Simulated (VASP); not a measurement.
# SrC2 (R-3m) in VASP: a series of runs

The runs below take SrC2 through single point, with PBEsol.

Program: VASP 6.6.1. These are calculated values, not measurements. Logs are shortened: lines on timing, memory, paths and dates and some standing lists are left out, and cuts for length are marked.

**1. Starting point**

Symmetry: R-3m, No. 166, trigonal system. Conventional cell: a = 5.123 Å, b = 5.123 Å, c = 7.041 Å, α = 90.00°, β = 90.00°, γ = 120.00°. Sr (site symmetry -3m) has 8 C at 2.88 to 3.00 Å as nearest neighbours. C (site symmetry 3m) is surrounded by 1 C at 1.29 Å.

The cell comes from a database or a generator and needn't be the stable form of this composition.

**2. Single point, PBEsol**

Contents of INCAR:

```
  PREC = Accurate
  ENCUT = 520
  EDIFF = 1E-7
  ISMEAR = 0
  SIGMA = 0.01
  LREAL = F
  LASPH = T
  NELM = 60
  ALGO = Normal
  ISIF = 2
  LWAVE = F
  LCHARG = F
  GGA = PS
  NBANDS = 16
```

Contents of KPOINTS:

```
Automatic mesh
0
Gamma
  6 6 6
```

Contents of POSCAR:

```
SrC2
1.0
    2.5613056295      1.4787706537      2.3469611667
   -2.5613056295      1.4787706537      2.3469611667
    0.0000000000     -2.9575402899      2.3469611667
Sr C
1 2
Direct
    0.0000000000      0.0000000000      0.0000000000
    0.5915580000      0.5915580000      0.5915580000
    0.4084420000      0.4084420000      0.4084420000
```

Potentials or basis: VASP PAW PBE potentials, release 64 (Sr_sv, C).

Command:

```
$ cat potpaw_PBE.64/Sr_sv/POTCAR potpaw_PBE.64/C/POTCAR > POTCAR
$ mpirun -np 1 vasp_std > vasp.out
```

OUTCAR:

```text
PREC = Accurate
   ENCUT = 520
   EDIFF = 1E-7
   ISMEAR = 0
   LREAL = F
   LASPH = T
   NELM = 60
   ISIF = 2
   GGA = PS

 ion  position               nearest neighbor table
   1  0.000  0.000  0.000-   2 2.88   3 2.88   2 3.00   3 3.00   2 3.00   2 3.00   3 3.00   3 3.00
                             2 3.47   3 3.47   2 3.47   3 3.47   2 3.47   3 3.47
   2  0.592  0.592  0.592-   3 1.29   1 2.88   1 3.00   1 3.00   1 3.00   1 3.47   1 3.47   1 3.47

   3  0.408  0.408  0.408-   2 1.29   1 2.88   1 3.00   1 3.00   1 3.00   1 3.47   1 3.47   1 3.47

  LATTYP: Found a trigonal (rhomboedric) cell.
 ALAT       =     3.7756159619
 COS(alpha) =     0.0795987987

  Lattice vectors:

 A1 = (   2.5613056295,   1.4787706537,   2.3469611667)
 A2 = (  -2.5613056295,   1.4787706537,   2.3469611667)
 A3 = (   0.0000000000,  -2.9575402899,   2.3469611667)

Analysis of symmetry for initial positions (statically):
=====================================================================
 Subroutine PRICEL returns:
 Original cell was already a primitive cell.

 Routine SETGRP: Setting up the symmetry group for a
 trigonal (rhombohedral) supercell.

 Subroutine GETGRP returns: Found 12 space group operations
 (whereof 12 operations were pure point group operations)
 out of a pool of 12 trial point group operations.

The static configuration has the point symmetry D_3d.

Analysis of symmetry for dynamics (positions and initial velocities):
=====================================================================
 Subroutine PRICEL returns:
 Original cell was already a primitive cell.

 Routine SETGRP: Setting up the symmetry group for a
 trigonal (rhombohedral) supercell.

 Subroutine GETGRP returns: Found 12 space group operations
 (whereof 12 operations were pure point group operations)
 out of a pool of 12 trial point group operations.

The dynamic configuration has the point symmetry D_3d.

 Subroutine INISYM returns: Found 12 space group operations
 (whereof 12 operations are pure point group operations),
 and found     1 'primitive' translations

----------------------------------------------------------------------------------------

                                     Primitive cell

  volume of cell :      53.3359

  direct lattice vectors                    reciprocal lattice vectors
     2.561305630  1.478770654  2.346961167     0.195212939  0.112706257  0.142027614
    -2.561305630  1.478770654  2.346961167    -0.195212939  0.112706257  0.142027614
     0.000000000 -2.957540290  2.346961167     0.000000000 -0.225412513  0.142027663

  length of vectors
     3.775615962  3.775615962  3.775615352     0.266425665  0.266425665  0.266425709

  position of ions in fractional coordinates (direct lattice)
     0.000000000  0.000000000  0.000000000
     0.591558000  0.591558000  0.591558000
     0.408442000  0.408442000  0.408442000

  ion indices of the primitive-cell ions
   primitive index   ion index
                 1           1
                 2           2
                 3           3

----------------------------------------------------------------------------------------

 KPOINTS: Automatic mesh

Automatic generation of k-mesh.
 Grid dimensions read from file:
 generate k-points for:    6    6    6

 Generating k-lattice:

  Cartesian coordinates                     Fractional coordinates (reciprocal lattice)
     0.032535490  0.018784376  0.023671269     0.166666667  0.000000000 -0.000000000
    -0.032535490  0.018784376  0.023671269     0.000000000  0.166666667 -0.000000000
     0.000000000 -0.037568752  0.023671277    -0.000000000 -0.000000000  0.166666667

  Length of vectors
     0.044404278  0.044404278  0.044404285

  Shift w.r.t. Gamma in fractional coordinates (k-lattice)
     0.000000000  0.000000000  0.000000000

 Subroutine IBZKPT returns following result:
 ===========================================

 Found     32 irreducible k-points:

 Following reciprocal coordinates:
            Coordinates               Weight
  0.000000  0.000000  0.000000      1.000000
  0.166667 -0.000000 -0.000000      6.000000
  0.333333  0.000000  0.000000      6.000000
  0.500000 -0.000000 -0.000000      3.000000
  0.166667  0.166667 -0.000000      6.000000
  0.333333  0.166667  0.000000     12.000000
[... 16 lines left out ...]
  0.500000  0.500000  0.166667      6.000000
 -0.333333  0.500000  0.166667     12.000000
 [... further k-points ...]
   k-points           NKPTS =     32   k-points in BZ     NKDIM =     32   number of bands    NBANDS=     16
   number of dos      NEDOS =    301   number of ions     NIONS =      3
   total plane-waves  NPLWV =  21952
   dimension x,y,z NGX =    28 NGY =   28 NGZ =   28
   dimension x,y,z NGXF=    56 NGYF=   56 NGZF=   56
   ions per type =               1   2
   NGX,Y,Z   is equivalent  to a cutoff of  12.33, 12.33, 12.33 a.u.
   NGXF,Y,Z  is equivalent  to a cutoff of  24.66, 24.66, 24.66 a.u.
 SYSTEM =  unknown system
   PREC   = accura    normal or accurate (medium, high low for compatibility)
   ISTART =      0    job   : 0-new  1-cont  2-samecut
   ICHARG =      2    charge: 1-file 2-atom 10-const
   ISPIN  =      1    spin polarized calculation?
   LNONCOLLINEAR =      F non collinear calculations
   LSORBIT =      F    spin-orbit coupling
   LASPH  =      T    aspherical Exc in radial PAW
   ENCUT  =  520.0 eV  38.22 Ry    6.18 a.u.   7.02  7.02  7.02*2*pi/ulx,y,z
   NELM   =     60;   NELMIN=  2; NELMDL= -5     # of ELM steps
   EDIFF  = 0.1E-06   stopping-criterion for ELM
   LREAL  =      F    real-space projection
   EDIFFG = 0.1E-05   stopping-criterion for IOM
   NSW    =      0    number of steps for IOM
   IBRION =     -1    ionic relax: 0-MD 1-quasi-New 2-CG
   NFREE  =      0    steps in history (QN), initial steepest desc. (CG)
   ISIF   =      2    stress and relaxation
   ISYM   =      2    0-nonsym 1-usesym 2-fastsym
   POTIM  = 0.5000    time-step for ionic-motion
   TEBEG  =    0.0;   TEEND  =   0.0 temperature during run
   PSTRESS=    0.0 pullay stress
   NELECT =      18.0000    total number of electrons
   NUPDOWN=      -1.0000    fix difference up-down
   EMIN   =  10.00;   EMAX   =-10.00  energy-range for DOS
   EFERMI =   0.00;   METHOD = LEGACY
   ISMEAR =     0;   SIGMA  =   0.01  broadening in eV -4-tet -1-fermi 0-gaus
   EFERMI_NEDOS =   21; number of points for ismear=-14 and -15
   IALGO  =     38    algorithm
   IMIX   =      4    mixing-type and parameters
     AMIX     =   0.40;   BMIX     =  1.00
     AMIX_MAG =   1.60;   BMIX_MAG =  1.00
  volume/ion in A,a.u.               =      17.78       119.98
  Fermi-wavevector in a.u.,A,eV,Ry     =   1.139793  2.153896 17.675704  1.299128
  Thomas-Fermi vector in A             =   2.276496
   LORBIT       =      0    0 simple, 1 ext, 2 COOP (PROOUT), +10 PAW based schemes
   GGA     = PS    functional components
   LHFCALC =     F    Hartree Fock is set to
   AEXX    =    0.0000 exact exchange contribution
   IVDW    =     0    specifies the selected vdW correction
   LEPSILON=     F    determine dielectric tensor
   LRPA    =     F    only Hartree local field effects (RPA)
 non-spin polarized calculation
 Gauss-broadening in eV      SIGMA  =   0.01
  energy-cutoff  :      520.00
  volume of cell :       53.34
 maximum number of plane-waves:      1460
   NGX = 13   NGY = 13   NGZ = 13

 number of electron      18.0000000 magnetization

 Free energy of the ion-electron system (eV)
  ---------------------------------------------------
  ext. energy  EPLUGINS =         0.00000000
  ---------------------------------------------------
  free energy    TOTEN  =       -20.41031621 eV

  energy without entropy =      -20.41031621  energy(sigma->0) =      -20.41031621

 E-fermi :   1.6292     XC(G=0):  -9.5838

 val. band max:        1.5417272520   @ k =  -0.3333   0.5000   0.3333
 cond. band min:       3.3033495477   @ k =   0.0000   0.0000   0.0000
 fundamental gap:      1.7616222957
 Fermi energy:         1.6292014750

 k-point     1 :       0.0000    0.0000    0.0000
  band No.  band energies     occupation
      1     -32.5027      2.00000
      2     -14.4051      2.00000
      3     -14.4051      2.00000
      4     -14.3148      2.00000
      5     -10.9900      2.00000
      6      -0.9637      2.00000
[... 8 lines left out ...]
     15       9.7165      0.00000
     16      10.6877      0.00000

 k-point     2 :       0.1667   -0.0000   -0.0000
  band No.  band energies     occupation
      1     -32.4964      2.00000
      2     -14.5113      2.00000
      3     -14.3958      2.00000
      4     -14.3244      2.00000
      5     -10.8686      2.00000
      6      -1.7039      2.00000
[... 8 lines left out ...]
     15       9.4136      0.00000
     16      10.0413      0.00000

 k-point     3 :       0.3333    0.0000    0.0000
  band No.  band energies     occupation
      1     -32.4838      2.00000
      2     -14.7378      2.00000
      3     -14.3770      2.00000
      4     -14.3104      2.00000
      5     -10.6330      2.00000
      6      -2.5417      2.00000
[... 8 lines left out ...]
     15       9.1364      0.00000
     16       9.4374      0.00000

 k-point     4 :       0.5000   -0.0000   -0.0000
  band No.  band energies     occupation
      1     -32.4775      2.00000
      2     -14.8454      2.00000
      3     -14.3676      2.00000
      4     -14.3012      2.00000
      5     -10.5164      2.00000
      6      -2.8916      2.00000
[... 8 lines left out ...]
     15       8.8979      0.00000
     16       9.3455      0.00000
[... 324 lines left out ...]
 k-point    22 :      -0.1667    0.3333    0.1667
  band No.  band energies     occupation
      1     -32.4717      2.00000
      2     -14.6816      2.00000
      3     -14.4756      2.00000
      4     -14.3956      2.00000
      5     -10.5931      2.00000
      6      -2.3618      2.00000
[... 8 lines left out ...]
     15       8.9444      0.00000
     16       9.5266      0.00000

 k-point    23 :       0.5000    0.5000    0.1667
  band No.  band energies     occupation
      1     -32.4479      2.00000
      2     -14.6888      2.00000
      3     -14.6766      2.00000
      4     -14.3843      2.00000
      5     -10.5318      2.00000
      6      -2.5922      2.00000
[... 8 lines left out ...]
     15      10.4495      0.00000
     16      10.5419      0.00000

 k-point    24 :      -0.3333    0.5000    0.1667
  band No.  band energies     occupation
      1     -32.4537      2.00000
      2     -14.7107      2.00000
      3     -14.6041      2.00000
      4     -14.3957      2.00000
      5     -10.5393      2.00000
      6      -2.5727      2.00000
[... 8 lines left out ...]
     15       9.5217      0.00000
     16      10.2467      0.00000

 [... further k-points ...]

------------------------ aborting loop because EDIFF is reached ----------------------------------------

  FORCE on cell =-STRESS in cart. coord.  units (eV):
  Direction    XX          YY          ZZ          XY          YZ          ZX
  --------------------------------------------------------------------------------------
  -------------------------------------------------------------------------------------
  Total       -1.5211652     -1.5211649     -3.4362913      0.0000000     -0.0000005      0.0000000
  in kB      -45.6948957    -45.6948846   -103.2241384      0.0000000     -0.0000149      0.0000000
  external PRESSURE =     -64.8713063 kB  Pullay stress =       0.0000000 kB

 VOLUME and BASIS-vectors are now :
 -----------------------------------------------------------------------------
  energy-cutoff  :      520.00
  volume of cell :       53.34
      direct lattice vectors                 reciprocal lattice vectors
     2.561305630  1.478770654  2.346961167     0.195212939  0.112706257  0.142027614
    -2.561305630  1.478770654  2.346961167    -0.195212939  0.112706257  0.142027614
     0.000000000 -2.957540290  2.346961167     0.000000000 -0.225412513  0.142027663

 POSITION                                       TOTAL-FORCE (eV/Angst)
 -----------------------------------------------------------------------------------
      0.00000      0.00000      0.00000         0.000000      0.000000      0.000000
      0.00000      0.00000      4.16509         0.000000     -0.000000     -1.284101
      0.00000      0.00000      2.87579         0.000000      0.000000      1.284101
 -----------------------------------------------------------------------------------
    total drift:                               -0.000000      0.000000      0.000000

  FREE ENERGIE OF THE ION-ELECTRON SYSTEM (eV)
  ---------------------------------------------------
  free  energy   TOTEN  =       -20.4103162147 eV

  energy  without entropy=      -20.4103162147  energy(sigma->0) =      -20.41031621
```

Wall time 24 s (1 thread of Intel Xeon Platinum 8375C at 2.90GHz (Ice Lake), shared host); peak memory 0.16 GiB.

Results:

| Quantity | Value |
| --- | --- |
| Free energy | -20.4103 eV |
| Pressure | -6.5 GPa |
| Largest force | 1.284 eV/Å |
| Band gap on the k mesh | 1.76 eV, indirect (least direct gap 2.48 eV) |

Forces on the atoms (eV/Å):
```
Sr   0.000  0.000  0.000
C    0.000  0.000 -1.284
C    0.000  0.000  1.284
```

Stress tensor (GPa, compression positive):
```
 -4.57   0.00   0.00
  0.00  -4.57   0.00
  0.00   0.00 -10.32
```

Levels at points of the mesh, in eV from the valence-band top:
```tsv
k point	band 5	band 6	band 7	band 8	band 9	band 10	band 11	band 12	band 13	band 14
(0.00, 0.00, 0.00)	-12.53	-2.51	-2.40	-0.72	-0.72	1.76	1.76	6.01	6.01	6.65
(0.50, 0.00, 0.00)	-12.06	-4.43	-1.73	-0.99	-0.91	3.68	3.91	5.70	6.14	7.31
(0.50, 0.50, 0.00)	-12.13	-3.91	-2.32	-1.39	-0.70	2.19	4.60	5.35	6.21	8.90
(0.50, 0.50, 0.50)	-11.90	-4.79	-2.81	-2.81	-0.07	5.36	5.36	7.51	7.51	8.02
```

Caveat: the PAW data sets were made with another functional, which shifts forces and pressure a little. A k mesh can miss the band edges.

**3. Single point, PBEsol**

This run uses another cell than the first one, of 18.23 Å³/atom, 1.025 times its volume.

Contents of INCAR:

```
ALGO     = Normal         # electronic algorithm
EDIFF    = 1E-6           # SCF threshold, eV
ENCUT    = 520            # plane-wave cutoff, eV
GGA      = PS             # functional
ISIF     = 2              # what is computed and relaxed
ISMEAR   = 0              # smearing method
LASPH    = T              # aspherical terms in the spheres
LCHARG   = F              # write CHGCAR
LREAL    = F              # projectors in reciprocal space
LWAVE    = F              # write WAVECAR
NBANDS   = 16             # bands
NELM     = 80             # most SCF steps
PREC     = Accurate       # precision mode
SIGMA    = 0.01           # smearing width, eV
```

Contents of KPOINTS:

```
k-points
0
Gamma
  6 6 6
```

Contents of POSCAR:

```
SrC2
1.0
    2.5827401460      1.4911458788      2.3666019223
   -2.5827401460      1.4911458788      2.3666019223
    0.0000000000     -2.9822907317      2.3666019223
Sr C
1 2
Direct
    0.0000000000      0.0000000000      0.0000000000
    0.5915580000      0.5915580000      0.5915580000
    0.4084420000      0.4084420000      0.4084420000
```

Potentials or basis: VASP PAW PBE potentials, release 64 (Sr_sv, C).

Command:

```
$ cat potpaw_PBE.64/Sr_sv/POTCAR potpaw_PBE.64/C/POTCAR > POTCAR
$ mpirun -np 1 vasp_std > vasp.out
```

Wall time 19 s (1 thread of Intel Xeon Platinum 8375C at 2.90GHz (Ice Lake), shared host); peak memory 0.17 GiB.

The run converged. Its results:

```
Free energy            : -20.3490 eV
Pressure               : -8.1 GPa
Largest force          : 1.880 eV/Å
Band gap on the k mesh : 1.80 eV, indirect (least direct gap 2.48 eV)
```

Forces in eV/Å, atoms in the order of the input:
```
Sr   0.000  0.000  0.000
C    0.000  0.000 -1.880
C    0.000  0.000  1.880
```

Stress tensor (GPa, compression positive):
```
 -5.28   0.00   0.00
  0.00  -5.28   0.00
  0.00   0.00 -13.72
```

Levels at points of the mesh, in eV from the valence-band top:
```tsv
k point	band 5	band 6	band 7	band 8	band 9	band 10	band 11	band 12	band 13	band 14
(0.00, 0.00, 0.00)	-12.42	-2.55	-2.35	-0.67	-0.67	1.80	1.80	5.94	5.94	6.49
(0.50, 0.00, 0.00)	-11.98	-4.38	-1.70	-0.97	-0.85	3.68	3.89	5.60	6.01	7.20
(0.50, 0.50, 0.00)	-12.03	-3.91	-2.25	-1.33	-0.66	2.18	4.57	5.30	6.12	8.74
(0.50, 0.50, 0.50)	-11.81	-4.74	-2.70	-2.70	-0.08	5.27	5.27	7.38	7.38	7.84
```

Caveat: the PAW data sets were made with another functional, which shifts forces and pressure a little. A k mesh can miss the band edges.
